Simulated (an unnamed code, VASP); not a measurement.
# NbRu3: VASP beside the unnamed code, part 2 of 2

Aim: how closely do two programs agree when they are given the same cell, functional and k mesh? The cell is taken from a series of runs on this material, whose earlier steps may have relaxed, scaled, displaced or heated it; both programs get it as it stands.

VASP 6.6.1 and the unnamed code.

So far: Starting point; the unnamed code: single point, LDA; VASP: single point, LDA.

### 3. VASP: single point, LDA (continued)

Level of this step: VASP Kohn-Sham DFT of a periodic cell, LDA, VASP PAW LDA potentials, recommended; plane waves and PAW (Ru_pv, Nb_sv) (VASP).

Numbers of over 12 decimals in the logs are rounded to 6 here.

OUTCAR, selected parts (step 3):

```text
 ion  position               nearest neighbor table
   1  0.500  0.500  0.000-   2 2.74   3 2.74   4 2.74   2 2.74   3 2.74   2 2.74   4 2.74   2 2.74
                             3 2.74   4 2.74   3 2.74   4 2.74
   2  0.500  0.000  0.500-   1 2.74   3 2.74   4 2.74   1 2.74   4 2.74   1 2.74   3 2.74   1 2.74
                             3 2.74   4 2.74   4 2.74   3 2.74
   3  0.000  0.500  0.500-   1 2.74   2 2.74   4 2.74   1 2.74   4 2.74   2 2.74   4 2.74   4 2.74
                             1 2.74   2 2.74   1 2.74   2 2.74
   4  0.000  0.000  0.000-   1 2.74   2 2.74   3 2.74   2 2.74   3 2.74   1 2.74   3 2.74   3 2.74
                             1 2.74   2 2.74   2 2.74   1 2.74

----------------------------------------------------------------------------------------

  volume of cell :      58.4111

  direct lattice vectors                    reciprocal lattice vectors
     3.880000000  0.000000000  0.000000000     0.257731959  0.000000000  0.000000000
     0.000000000  3.880000000  0.000000000     0.000000000  0.257731959  0.000000000
     0.000000000  0.000000000  3.880000000     0.000000000  0.000000000  0.257731959

 Following reciprocal coordinates:
            Coordinates               Weight
  0.000000  0.000000  0.000000      1.000000
  0.100000  0.000000  0.000000      6.000000
  0.200000  0.000000  0.000000      6.000000
  0.300000  0.000000  0.000000      6.000000
  0.400000  0.000000  0.000000      6.000000
  0.500000  0.000000  0.000000      3.000000
  0.100000  0.100000  0.000000     12.000000
  0.200000  0.100000  0.000000     24.000000
  0.300000  0.100000  0.000000     24.000000
  0.400000  0.100000  0.000000     24.000000
  0.500000  0.100000  0.000000     12.000000
  0.200000  0.200000  0.000000     12.000000
  0.300000  0.200000  0.000000     24.000000
  0.400000  0.200000  0.000000     24.000000
  0.500000  0.200000  0.000000     12.000000
[...]
2     -30.4517      2.00000
      3     -30.3774      2.00000
      4     -30.2714      2.00000
      5     -30.1925      2.00000
      6     -30.1540      2.00000
      7     -30.1506      2.00000
      8     -30.0880      2.00000
      9     -29.9624      2.00000
     10     -29.9220      2.00000
     11     -18.6748      2.00000
     12     -18.6651      2.00000
     13     -18.6540      2.00000
     14       7.9419      2.00000
     15       8.3314      2.00000
     16       8.7202      2.00000
     17       8.7263      2.00000
     18       8.7838      2.00000
     19       9.0111      2.00000
     20       9.0223      2.00000
     21       9.2415      2.00000
     22       9.2550      2.00000
     23       9.6220      2.00000
     24       9.8030      2.00000
     25      10.2723      2.00000
     26      11.2085      2.00000
     27      11.4775      1.99998
     28      11.6567      1.99935
     29      11.8983      1.92121
     30      12.3877      0.00273
     31      13.8209      0.00000
     32      13.9628      0.00000
     33      14.1360      0.00000
     34      15.3595      0.00000
     35      16.3978      0.00000
     36      18.2141      0.00000

 k-point    20 :       0.5000    0.4000    0.0000
  band No.  band energies     occupation
      1     -42.3982      2.00000
      2     -30.4501      2.00000
      3     -30.3954      2.00000
      4     -30.2441      2.00000
      5     -30.1735      2.00000
      6     -30.1717      2.00000
      7     -30.1560      2.00000
      8     -30.1099      2.00000
      9     -29.9547      2.00000
     10     -29.9171      2.00000
     11     -18.6738      2.00000
     12     -18.6672      2.00000
     13     -18.6561      2.00000
     14       8.3264      2.00000
     15       8.4024      2.00000
     16       8.6870      2.00000
     17       8.7157      2.00000
     18       8.8152      2.00000
     19       9.1745      2.00000
     20       9.2374      2.00000
     21       9.3500      2.00000
     22       9.3899      2.00000
     23       9.4351      2.00000
     24       9.6965      2.00000
     25      10.0594      2.00000
     26      11.2491      2.00000
     27      11.3214      2.00000
     28      11.4956      1.99997
     29      11.8643      1.95928
     30      12.1608      0.22675
     31      13.7092      0.00000
     32      13.7688      0.00000
     33      14.0346      0.00000
     34      15.9906      0.00000
     35      16.0094      0.00000
     36      18.4230      0.00000

 k-point    21 :       0.5000    0.5000    0.0000
  band No.  band energies     occupation
      1     -42.3980      2.00000
      2     -30.4555      2.00000
      3     -30.4070      2.00000
      4     -30.1990      2.00000
      5     -30.1726      2.00000
      6     -30.1726      2.00000
      7     -30.1555      2.00000
      8     -30.1555      2.00000
      9     -29.9523      2.00000
     10     -29.9051      2.00000
     11     -18.6705      2.00000
     12     -18.6705      2.00000
     13     -18.6582      2.00000
     14       8.4477      2.00000
     15       8.4477      2.00000
     16       8.7700      2.00000
     17       8.7930      2.00000
     18       8.9381      2.00000
     19       9.3202      2.00000
     20       9.3955      2.00000
     21       9.3955      2.00000
     22       9.4475      2.00000
     23       9.4475      2.00000
     24       9.5008      2.00000
     25      10.2774      2.00000
     26      11.0620      2.00000
     27      11.1190      2.00000
     28      11.1190      2.00000
     29      11.9530      1.78179
     30      12.0321      1.25306
     31      13.6047      0.00000
     32      13.7320      0.00000
     33      13.7320      0.00000
     34      16.2928      0.00000
     35      16.2928      0.00000
     36      18.1483      0.00000

 k-point    22 :       0.1000    0.1000    0.1000
  band No.  band energies     occupation
      1     -42.3983      2.00000
      2     -30.4972      2.00000
      3     -30.4484      2.00000
      4     -30.4484      2.00000
      5     -30.1225      2.00000
      6     -30.1225      2.00000
      7     -30.0849      2.00000
      8     -29.9732      2.00000
      9     -29.9188      2.00000
     10     -29.9188      2.00000
     11     -18.6349      2.00000
     12     -18.6203      2.00000
     13     -18.6203      2.00000
     14       5.2384      2.00000
     15       6.6700      2.00000
     16       6.6700      2.00000
     17       6.7883      2.00000
     18       7.2373      2.00000
     19       7.2389      2.00000
     20       7.2389      2.00000
     21      10.0567      2.00000
     22      10.4225      2.00000
     23      10.4225      2.00000
     24      12.3830      0.00300
     25      12.3830      0.00300
     26      12.9888      0.00000
     27      12.9888      0.00000
     28      13.3529      0.00000
     29      14.1672      0.00000
     30      14.1722      0.00000
     31      15.1944      0.00000
     32      15.1944      0.00000
     33      15.8033      0.00000
     34      15.8033      0.00000
     35      17.5714      0.00000
     36      17.5715      0.00000

 [... further k-points ...]

------------------------ aborting loop because EDIFF is reached ----------------------------------------

  FORCE on cell =-STRESS in cart. coord.  units (eV):
  Direction    XX          YY          ZZ          XY          YZ          ZX
  --------------------------------------------------------------------------------------
  augment   249.66605   249.66605   249.66605     0.00000    -0.00000     0.00000
  -------------------------------------------------------------------------------------
  Total       -4.0365384     -4.0365384     -4.0365384     -0.0000000     -0.0000000      0.0000000
  in kB     -110.7195976   -110.7195976   -110.7195976     -0.0000000     -0.0000000      0.0000000
  external PRESSURE =    -110.7195976 kB  Pullay stress =       0.0000000 kB

 VOLUME and BASIS-vectors are now :
 -----------------------------------------------------------------------------
  energy-cutoff  :      520.00
  volume of cell :       58.41
      direct lattice vectors                 reciprocal lattice vectors
     3.880000000  0.000000000  0.000000000     0.257731959  0.000000000  0.000000000
     0.000000000  3.880000000  0.000000000     0.000000000  0.257731959  0.000000000
     0.000000000  0.000000000  3.880000000     0.000000000  0.000000000  0.257731959

 POSITION                                       TOTAL-FORCE (eV/Angst)
 -----------------------------------------------------------------------------------
      1.94000      1.94000      0.00000         0.000000      0.000000      0.000000
      1.94000      0.00000      1.94000         0.000000      0.000000      0.000000
      0.00000      1.94000      1.94000         0.000000      0.000000      0.000000
      0.00000      0.00000      0.00000         0.000000      0.000000      0.000000
 -----------------------------------------------------------------------------------
    total drift:                                0.000000      0.000000     -0.000000

  FREE ENERGIE OF THE ION-ELECTRON SYSTEM (eV)
  ---------------------------------------------------
  free  energy   TOTEN  =       -43.7731393849 eV

  energy  without entropy=      -43.7318575407  energy(sigma->0) =      -43.75249846

[... 2 further parts left out ...]
```

The run ends at a pressure of -11.07 GPa.

### 4. Side by side

Known differences besides the potentials themselves: the two LDA forms differ slightly; the data sets hold 61 valence electrons in the unnamed code (on its default PAW (the set named soft_2) files) and 55 in VASP; the cutoff is 420 eV in the unnamed code and 520 eV in VASP; VASP's log shows a relativistic correction to its local exchange, the unnamed code's none. Total energies have different zeros and are not compared.

Both answers:

| quantity | unnamed code | VASP | difference |
| --- | --- | --- | --- |
| pressure (GPa) | -11.58 | -11.07 | -0.51 |

### 5. What came out

```
difference in pressure (single point, LDA) : -0.51 GPa
```

In words: The difference in pressure is -0.51 GPa (single point, LDA), within the 1 GPa picked in this series as the mark of a large difference. The data sets hold unlike numbers of valence electrons (61 in the unnamed code and 55 in VASP), so part of the differences may come from the potentials. How closely two codes agree says nothing of how well the functional describes the real material.

Wall times of the underlying runs (LDA, NbRu3, 4 atoms, k-mesh 10×10×10), on shared hosts:

| program | run | cutoff | dense mesh | hardware | wall time |
| --- | --- | --- | --- | --- | --- |
| VASP | SCF | 520 eV | – | 1 MPI rank of an x86-64 processor (model not recorded) | not given |
| unnamed code | SCF, states at listed k-points, bands and DOS | 420 eV | 12×12×12 | 4 threads of Arm Neoverse V1 | 6.1 s |

[Lines on the potential files, build, host, timing and source positions are cut from VASP's logs without a mark.]

[Logs are printed without paths, hosts, clocks, repeated set-up lines and the standing remarks that a program may print on its own settings, such as how far it seeks lower states.]

[Hosts, paths, dates, database ids (printed as entryN), source tags and the programs' standing remarks are cut or masked in the printed files.]

[VASP runs that did not converge can be left out without a line of their own.]
